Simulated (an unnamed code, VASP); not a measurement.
# TaN in two plane-wave programs, part 2 of 2

Wanted: the spread between two codes on one cell, functional and k mesh. Of the first pair: The cell is taken from a series of runs on this material, whose earlier steps may have relaxed, scaled, displaced or heated it; both programs get it as it stands.

VASP 6.6.1 and the unnamed code.

So far: The structure; the unnamed code: relaxation of cell and atoms, LDA, pair 1; VASP: relaxation of cell and atoms, LDA, pair 1.

## (4) Comparison

Known differences besides the potentials themselves: the data sets hold 54 valence electrons in the unnamed code (on its PAW soft_1 files) and 48 in VASP; the cutoff is 420 eV in the unnamed code and 600 eV in VASP; VASP's log shows a relativistic correction to its local exchange, the unnamed code's none; the unnamed code adds a Pulay correction to the stress that steers its cell, VASP none. Total energies have different zeros and are not compared.

Both answers:

```tsv
quantity	unnamed code	VASP	difference
volume (Å³)	66.00	66.28	-0.42 %
edge a after relaxation, in the typed setting (Å)	5.148	5.155	-0.15 %
edge c after relaxation, in the typed setting (Å)	2.876	2.880	-0.12 %
```

## (5) the unnamed code: relaxation, LDA

This run makes the geometry at which the two programs are then compared.

The structure compared here is the end of the unnamed-code relaxation.

Contents of input.yaml:

```yaml
crystal:
  lattice:
    - [4.9589197619, 0.0, 0.0]
    - [-2.4794598809, 4.2945504892, 0.0]
    - [0.0, 0.0, 2.7892245117]
  atoms:
    - { symbol: "N", position: [0.3969732036, 0.0, 0.0] }
    - { symbol: "N", position: [0.6030267964, 0.6030267964, 0.0] }
    - { symbol: "N", position: [0.0, 0.3969732036, 0.0] }
    - { symbol: Ta, position: [0.3333333333, 0.6666666667, 0.5] }
    - { symbol: Ta, position: [0.6666666667, 0.3333333333, 0.5] }
    - { symbol: Ta, position: [0.0, 0.0, 0.0] }
kpoints:
  mp_grid: { grid: [9, 9, 12] }
hamiltonian:
  xc: lda
  pseudopotentials: { kind: paw, paw: { folder: soft_1 }, xc_functional: pbe }
scf:
  occupations: { method: methfessel_paxton, width: 0.2 }
output:
  forces: true
  stress: true
  eigenvalues: true
relax:
  adjacent_minimum: "off"
  f_tol: 0.001
  max_steps: 60
  cell: { stress_tol: 0.01, fix: [volume] }
```

Launch:

```console
$ dft run input.yaml --threads 4 --pin off --max-ram 16384MiB --backend cpu --events-out ev --progress --plain --runs-dir out
```

Numbers of over 12 decimals in the logs are rounded to 6 here.

Log:

```text
[...]
Crystal: 6 atoms, lattice volume = 59.400 Å³
Basis set: ecut = 420 eV, 1191 PW (Γ)
Bands: 33, of which v1, the nominal top of the filled ones, is band 27 counted from 1 (26 counted from 0)
Symmetry: 12 space group operations
[...]
k-points: 84 of 972 (time reversal used)
[...]
cell:  # Å, volume = 59.4002 Å³
    - [4.955590, -2.8848089077712954e-11, 0]
    - [-2.477795, 4.291666, 0]
    - [0, 0, 2.792975]
  atoms:
    - { symbol: N, position: [0.397858, 0, 0] }
    - { symbol: N, position: [0.602142, 0.602142, 0.0] }
    - { symbol: N, position: [-8.326672684688674e-17, 0.397858, 0] }
    - { symbol: Ta, position: [0.333333, 0.666667, 0.500000] }
    - { symbol: Ta, position: [0.666667, 0.333333, 0.500000] }
    - { symbol: Ta, position: [0, 0, 0] }
[key lines of the parts left out:]
SCF converged after 5 iterations
Free energy (F): -30179.264386 eV
Fermi energy:    22.520454 eV
P = ⅓ Tr σ = 45.3773 GPa (453.773 kbar)
```

It took 16 s on 4 threads of Arm Neoverse V2, shared host; peak memory 0.43 GiB.

## (6) VASP: single point, LDA

The same cell, functional (in two slightly different forms), mesh and smearing now go to VASP, with its own data sets.

Contents of INCAR:

```
SYSTEM = TaN
PREC = Accurate
ENCUT = 600
EDIFF = 1E-06
NELM = 120
ISMEAR = 1
SIGMA = 0.2
LREAL = .FALSE.
ALGO = Normal
GGA = PW92
NBANDS = 30
LASPH = .TRUE.
LORBIT = 11
LWAVE = .FALSE.
LCHARG = .FALSE.
ISIF = 2
GGA_COMPAT = .FALSE.
KPAR = 2
```

Contents of POSCAR:

```
TaN
1.0
    4.9555895164      0.0000000000      0.0000000000
   -2.4777947582      4.2916664120      0.0000000000
    0.0000000000      0.0000000000      2.7929745897
N Ta
3 3
Direct
    0.3978577669      0.0000000000      0.0000000000
    0.6021422331      0.6021422331      0.0000000000
    0.0000000000      0.3978577669      0.0000000000
    0.3333333333      0.6666666667      0.5000000000
    0.6666666667      0.3333333333      0.5000000000
    0.0000000000      0.0000000000      0.0000000000
```

Contents of KPOINTS:

```
Automatic mesh
0
Gamma
9 9 12
0 0 0
```

PAW data sets: N and Ta_pv (LDA family, release 64).

Launch:

```console
$ mpirun -np 2 vasp_std
```

Log:

```text
[banner, memory and clock lines left out]
running    2 mpi-ranks, on    1 nodes
[...]
[... a notice as in an earlier step ...]

 LDA part: xc-table for (Slater(with rela. corr.)+PW92), standard interpolation
 POSCAR, INCAR and KPOINTS ok, starting setup
[...]
entering main loop
       N       E                     dE             d eps       ncg     rms          rms(c)
DAV:   1     0.491135453315E+03    0.49114E+03   -0.28983E+04  5040   0.191E+03
DAV:   2    -0.494093631796E+02   -0.54054E+03   -0.51941E+03  5708   0.522E+02
DAV:   3    -0.825102812662E+02   -0.33101E+02   -0.32574E+02  6104   0.120E+02
DAV:   4    -0.831769535689E+02   -0.66667E+00   -0.66216E+00  6162   0.163E+01
[...]
DAV:  11    -0.732238132316E+02    0.19110E-03   -0.17904E-03  6130   0.273E-01    0.406E-02
DAV:  12    -0.732237968001E+02    0.16432E-04   -0.12966E-04  6134   0.718E-02    0.127E-02
DAV:  13    -0.732237970522E+02   -0.25212E-06   -0.46582E-06  5342   0.146E-02
   1 F= -.73223797E+02 E0= -.73224744E+02  d E =0.284149E-02
```

OUTCAR, selected parts (step 6):

```text
  Total       17.7251118     17.7251118     17.7212478      0.0000000      0.0000000      0.0000000
  in kB      478.0918030    478.0918030    477.9875827      0.0000000      0.0000000      0.0000000
  external PRESSURE =     478.0570629 kB  Pullay stress =       0.0000000 kB

 POSITION                                       TOTAL-FORCE (eV/Angst)
 -----------------------------------------------------------------------------------
      1.97162      0.00000      0.00000         0.011814      0.000000     -0.000000
      1.49198      2.58419      0.00000        -0.005907     -0.010231     -0.000000
     -0.98581      1.70747      0.00000        -0.005907      0.010231      0.000000
     -0.00000      2.86111      1.39649         0.000000      0.000000      0.000000
      2.47779      1.43056      1.39649         0.000000      0.000000      0.000000
      0.00000      0.00000      0.00000         0.000000      0.000000      0.000000
 -----------------------------------------------------------------------------------
    total drift:                                0.000001      0.000001     -0.000000

  FREE ENERGIE OF THE ION-ELECTRON SYSTEM (eV)
  ---------------------------------------------------
  free  energy   TOTEN  =       -73.2237970522 eV

  energy  without entropy=      -73.2266385441  energy(sigma->0) =      -73.22474422

[... 1 part as in an earlier step ...]

[... 2 further parts left out ...]
[key lines of the parts left out:]
E-fermi :   9.8729
```

The run ends at a pressure of 47.81 GPa, with forces up to 0.012 eV/Å.

## (7) Side by side

What differs besides the data sets and the points named for the pairs above, as far as they apply: the data sets hold 54 valence electrons in the unnamed code (on its PAW soft_1 files) and 48 in VASP; the unnamed code's pressure holds a Pulay correction, VASP's none. Total energies have different zeros and are not compared.

Compared:

```tsv
quantity	unnamed code	VASP	difference
pressure (GPa)	45.38	47.81	-2.43
```

The largest component of a force difference here is 12 meV/Å.

## (8) Other set-ups

Further runs change the set-up of one program: the unnamed code's method, potentials or start, or VASP's data sets, cutoff or form of LDA. The table gives the unnamed code less VASP for each quantity, since a change that brings one quantity closer may part another.

```tsv
run	r.m.s. force difference (meV/Å)	pressure (GPa)
as above	4.9	-2.4
VASP with the data sets N and Ta_sv_GW	3.7	-1.5
```

## (9) the unnamed code: relaxation of cell and atoms, LDA, pair 3

The relaxed volume is the usual yardstick between codes: in a stiff, nearly cubic crystal its relative difference is about their pressure difference at one cell divided by the bulk modulus. Its start cell is another than that of the pair before, and may be another structure of the material.

The cell is taken from a series of runs on this material, whose earlier steps may have relaxed, scaled, displaced or heated it; both programs get it as it stands.

Contents of input.yaml:

```yaml
crystal:
  lattice:
    - [5.1542708771, 0.0, 0.0]
    - [-2.5771354386, 4.4637295176, 0.0]
    - [0.0, 0.0, 2.8703751035]
  atoms:
    - { symbol: "N", position: [0.39342857, 0.0, 0.0] }
    - { symbol: "N", position: [0.60657143, 0.60657143, 0.0] }
    - { symbol: "N", position: [0.0, 0.39342857, 0.0] }
    - { symbol: Ta, position: [0.3333333333, 0.6666666667, 0.5] }
    - { symbol: Ta, position: [0.6666666667, 0.3333333333, 0.5] }
    - { symbol: Ta, position: [0.0, 0.0, 0.0] }
kpoints:
  mp_grid: { grid: [9, 9, 12] }
hamiltonian:
  xc: lda
  pseudopotentials: { kind: paw, paw: { folder: soft_1 }, xc_functional: pbe }
scf:
  occupations: { method: gaussian, width: 0.1 }
output:
  forces: true
  stress: true
  eigenvalues: true
  write_density: true
  write_potential: true
  elf: true
  volumetric_format: npy
relax:
  adjacent_minimum: "off"
  f_tol: 0.005
  max_steps: 80
  cell: { stress_tol: 0.05 }
```

Launch:

```console
$ dft run input.yaml --threads 4 --pin off --max-ram 16384MiB --backend cpu --events-out ev --progress --plain --runs-dir out
```

Log:

```text
[...]
Crystal: 6 atoms, lattice volume = 66.039 Å³
Basis set: ecut = 420 eV, 1287 PW (Γ)
Bands: 33, of which v1, the nominal top of the filled ones, is band 27 counted from 1 (26 counted from 0)
Symmetry: 12 space group operations
[...]
k-points: 84 of 972 (time reversal used)
[...]
cell:  # Å, volume = 66.0031 Å³
    - [5.148111, 2.8833047435906948e-11, 0]
    - [-2.574055, 4.458395, 0]
    - [0, 0, 2.875663]
  atoms:
    - { symbol: N, position: [0.393483, 0, 0] }
    - { symbol: N, position: [0.606517, 0.606517, 0] }
    - { symbol: N, position: [-2.7755575615628914e-17, 0.393483, 0] }
    - { symbol: Ta, position: [0.333333, 0.666667, 0.5] }
    - { symbol: Ta, position: [0.666667, 0.333333, 0.5] }
    - { symbol: Ta, position: [0, 0, 0] }
[key lines of the parts left out:]
SCF converged after 4 iterations
Free energy (F): -30180.119288 eV
Fermi energy:    20.012427 eV
P = ⅓ Tr σ = -0.0023 GPa (-0.023 kbar)
```

Run time: 28 s. Hardware: 4 threads of Arm Neoverse V2, shared host; peak memory 0.44 GiB.

## (10) VASP: relaxation of cell and atoms, LDA, pair 3

The same cell, functional (in two slightly different forms), mesh and smearing now go to VASP, with its own data sets.

Contents of INCAR:

```
SYSTEM = TaN
PREC = Accurate
ENCUT = 600
EDIFF = 1E-07
NELM = 120
ISMEAR = 0
SIGMA = 0.1
LREAL = .FALSE.
ALGO = Normal
GGA = PW92
NBANDS = 30
LASPH = .TRUE.
LORBIT = 11
LWAVE = .FALSE.
LCHARG = .FALSE.
ISIF = 3
IBRION = 2
NSW = 80
EDIFFG = -0.005
GGA_COMPAT = .FALSE.
NELMIN = 4
KPAR = 2
```

Contents of POSCAR:

```
TaN
1.0
    5.1542710000      0.0000000000      0.0000000000
   -2.5771350000      4.4637300000      0.0000000000
    0.0000000000      0.0000000000      2.8703750000
N Ta
3 3
Direct
    0.3934284790      0.0000000000      0.0000000000
    0.6065714067      0.6065714100      0.0000000000
    0.9999999203      0.3934285900      0.0000000000
    0.3333332687      0.6666666667      0.5000001742
    0.6666665373      0.3333333333      0.5000001742
    0.0000000000      0.0000000000      0.0000000000
```

KPOINTS is that of step 6.

Launch:

```console
$ mpirun -np 2 vasp_std
```

Log:

```text
[... set-up lines as in an earlier step ...]
 entering main loop
       N       E                     dE             d eps       ncg     rms          rms(c)
DAV:   1     0.474299063939E+03    0.47430E+03   -0.28797E+04  5040   0.187E+03
DAV:   2    -0.520860682796E+02   -0.52639E+03   -0.50729E+03  5824   0.504E+02
DAV:   3    -0.833726281775E+02   -0.31287E+02   -0.30761E+02  6056   0.114E+02
DAV:   4    -0.840394796376E+02   -0.66685E+00   -0.66223E+00  6264   0.158E+01
[...]
DAV:  12    -0.741648747445E+02    0.34784E-04   -0.22475E-04  6172   0.863E-02    0.141E-02
DAV:  13    -0.741648753810E+02   -0.63643E-06   -0.13498E-05  6916   0.213E-02    0.398E-03
DAV:  14    -0.741648753334E+02    0.47587E-07   -0.86169E-07  5788   0.608E-03
   1 F= -.74164875E+02 E0= -.74164152E+02  d E =-.741649E+02
[...]
2 F= -.74158920E+02 E0= -.74158094E+02  d E =0.595510E-02
[...]
3 F= -.74166427E+02 E0= -.74165671E+02  d E =-.155132E-02
[...]
4 F= -.74166498E+02 E0= -.74165714E+02  d E =-.715780E-04
[...]
5 F= -.74166552E+02 E0= -.74165779E+02  d E =-.125150E-03
[...]
reached required accuracy - stopping structural energy minimisation
```

From OUTCAR (step 10):

```text
  Total        0.0040512      0.0040512     -0.0121449      0.0000000     -0.0000000      0.0000000
  in kB        0.0979073      0.0979073     -0.2935139      0.0000000     -0.0000000      0.0000000
  external PRESSURE =      -0.0325665 kB  Pullay stress =       0.0000000 kB

 POSITION                                       TOTAL-FORCE (eV/Angst)
 -----------------------------------------------------------------------------------
     -0.54996      4.46539      0.00000         0.003010      0.000000      0.000000
      1.56403      2.70898      0.00000        -0.001505     -0.002607      0.000000
      4.14212      1.75641      2.87930        -0.001505      0.002607      0.000000
      0.00000      2.97693      1.43965        -0.000000     -0.000000      0.000000
      2.57809      1.48846      1.43965        -0.000000      0.000000      0.000000
     -0.00000      0.00000      0.00000        -0.000000      0.000000      0.000000
 -----------------------------------------------------------------------------------
    total drift:                                0.000909     -0.000001     -0.000101

  FREE ENERGIE OF THE ION-ELECTRON SYSTEM (eV)
  ---------------------------------------------------
  free  energy   TOTEN  =       -74.1665518017 eV

  energy  without entropy=      -74.1650059967  energy(sigma->0) =      -74.16577890

[... 2 parts as in an earlier step ...]

[... 2 further parts left out ...]
[key lines of the parts left out:]
E-fermi :   8.5682
```

## (11) Side by side

What differs besides the data sets and the points named for the pairs above, as far as they apply: the data sets hold 54 valence electrons in the unnamed code (on its PAW soft_1 files) and 48 in VASP. Total energies have different zeros and are not compared.

Both answers:

```tsv
quantity	unnamed code	VASP	difference
volume (Å³)	66.00	66.29	-0.44 %
edge a after relaxation, in the typed setting (Å)	5.148	5.156	-0.16 %
edge c after relaxation, in the typed setting (Å)	2.876	2.879	-0.13 %
```

## (12) What came out

```
difference in volume (relaxation of cell and atoms, LDA, pair 1) : -0.42 %
difference in pressure (single point, LDA)                       : -2.4 GPa
difference in volume (relaxation of cell and atoms, LDA, pair 3) : -0.44 %
```

**Reading.** The difference in pressure is -2.4 GPa (single point, LDA), beyond the 1 GPa picked in this series as the mark of a large difference. The data sets hold unlike numbers of valence electrons (54 in the unnamed code and 48 in VASP), so part of the differences may come from the potentials. Single point, LDA, VASP with the data sets N and Ta_sv_GW: the difference in pressure goes from -2.4 to -1.5 GPa. 11 further pairs of this series are not shown here. How closely two codes agree says nothing of how well the functional describes the real material.

[Lines on the potential files, build, host, timing and source positions are cut from VASP's logs without a mark.]

[Logs are printed without paths, hosts, clocks, repeated set-up lines and the standing remarks that a program may print on its own settings, such as how far it seeks lower states.]

[Hosts, paths, dates, database ids (printed as entryN), source tags and the programs' standing remarks are cut or masked in the printed files.]

[VASP runs that did not converge can be left out without a line of their own.]
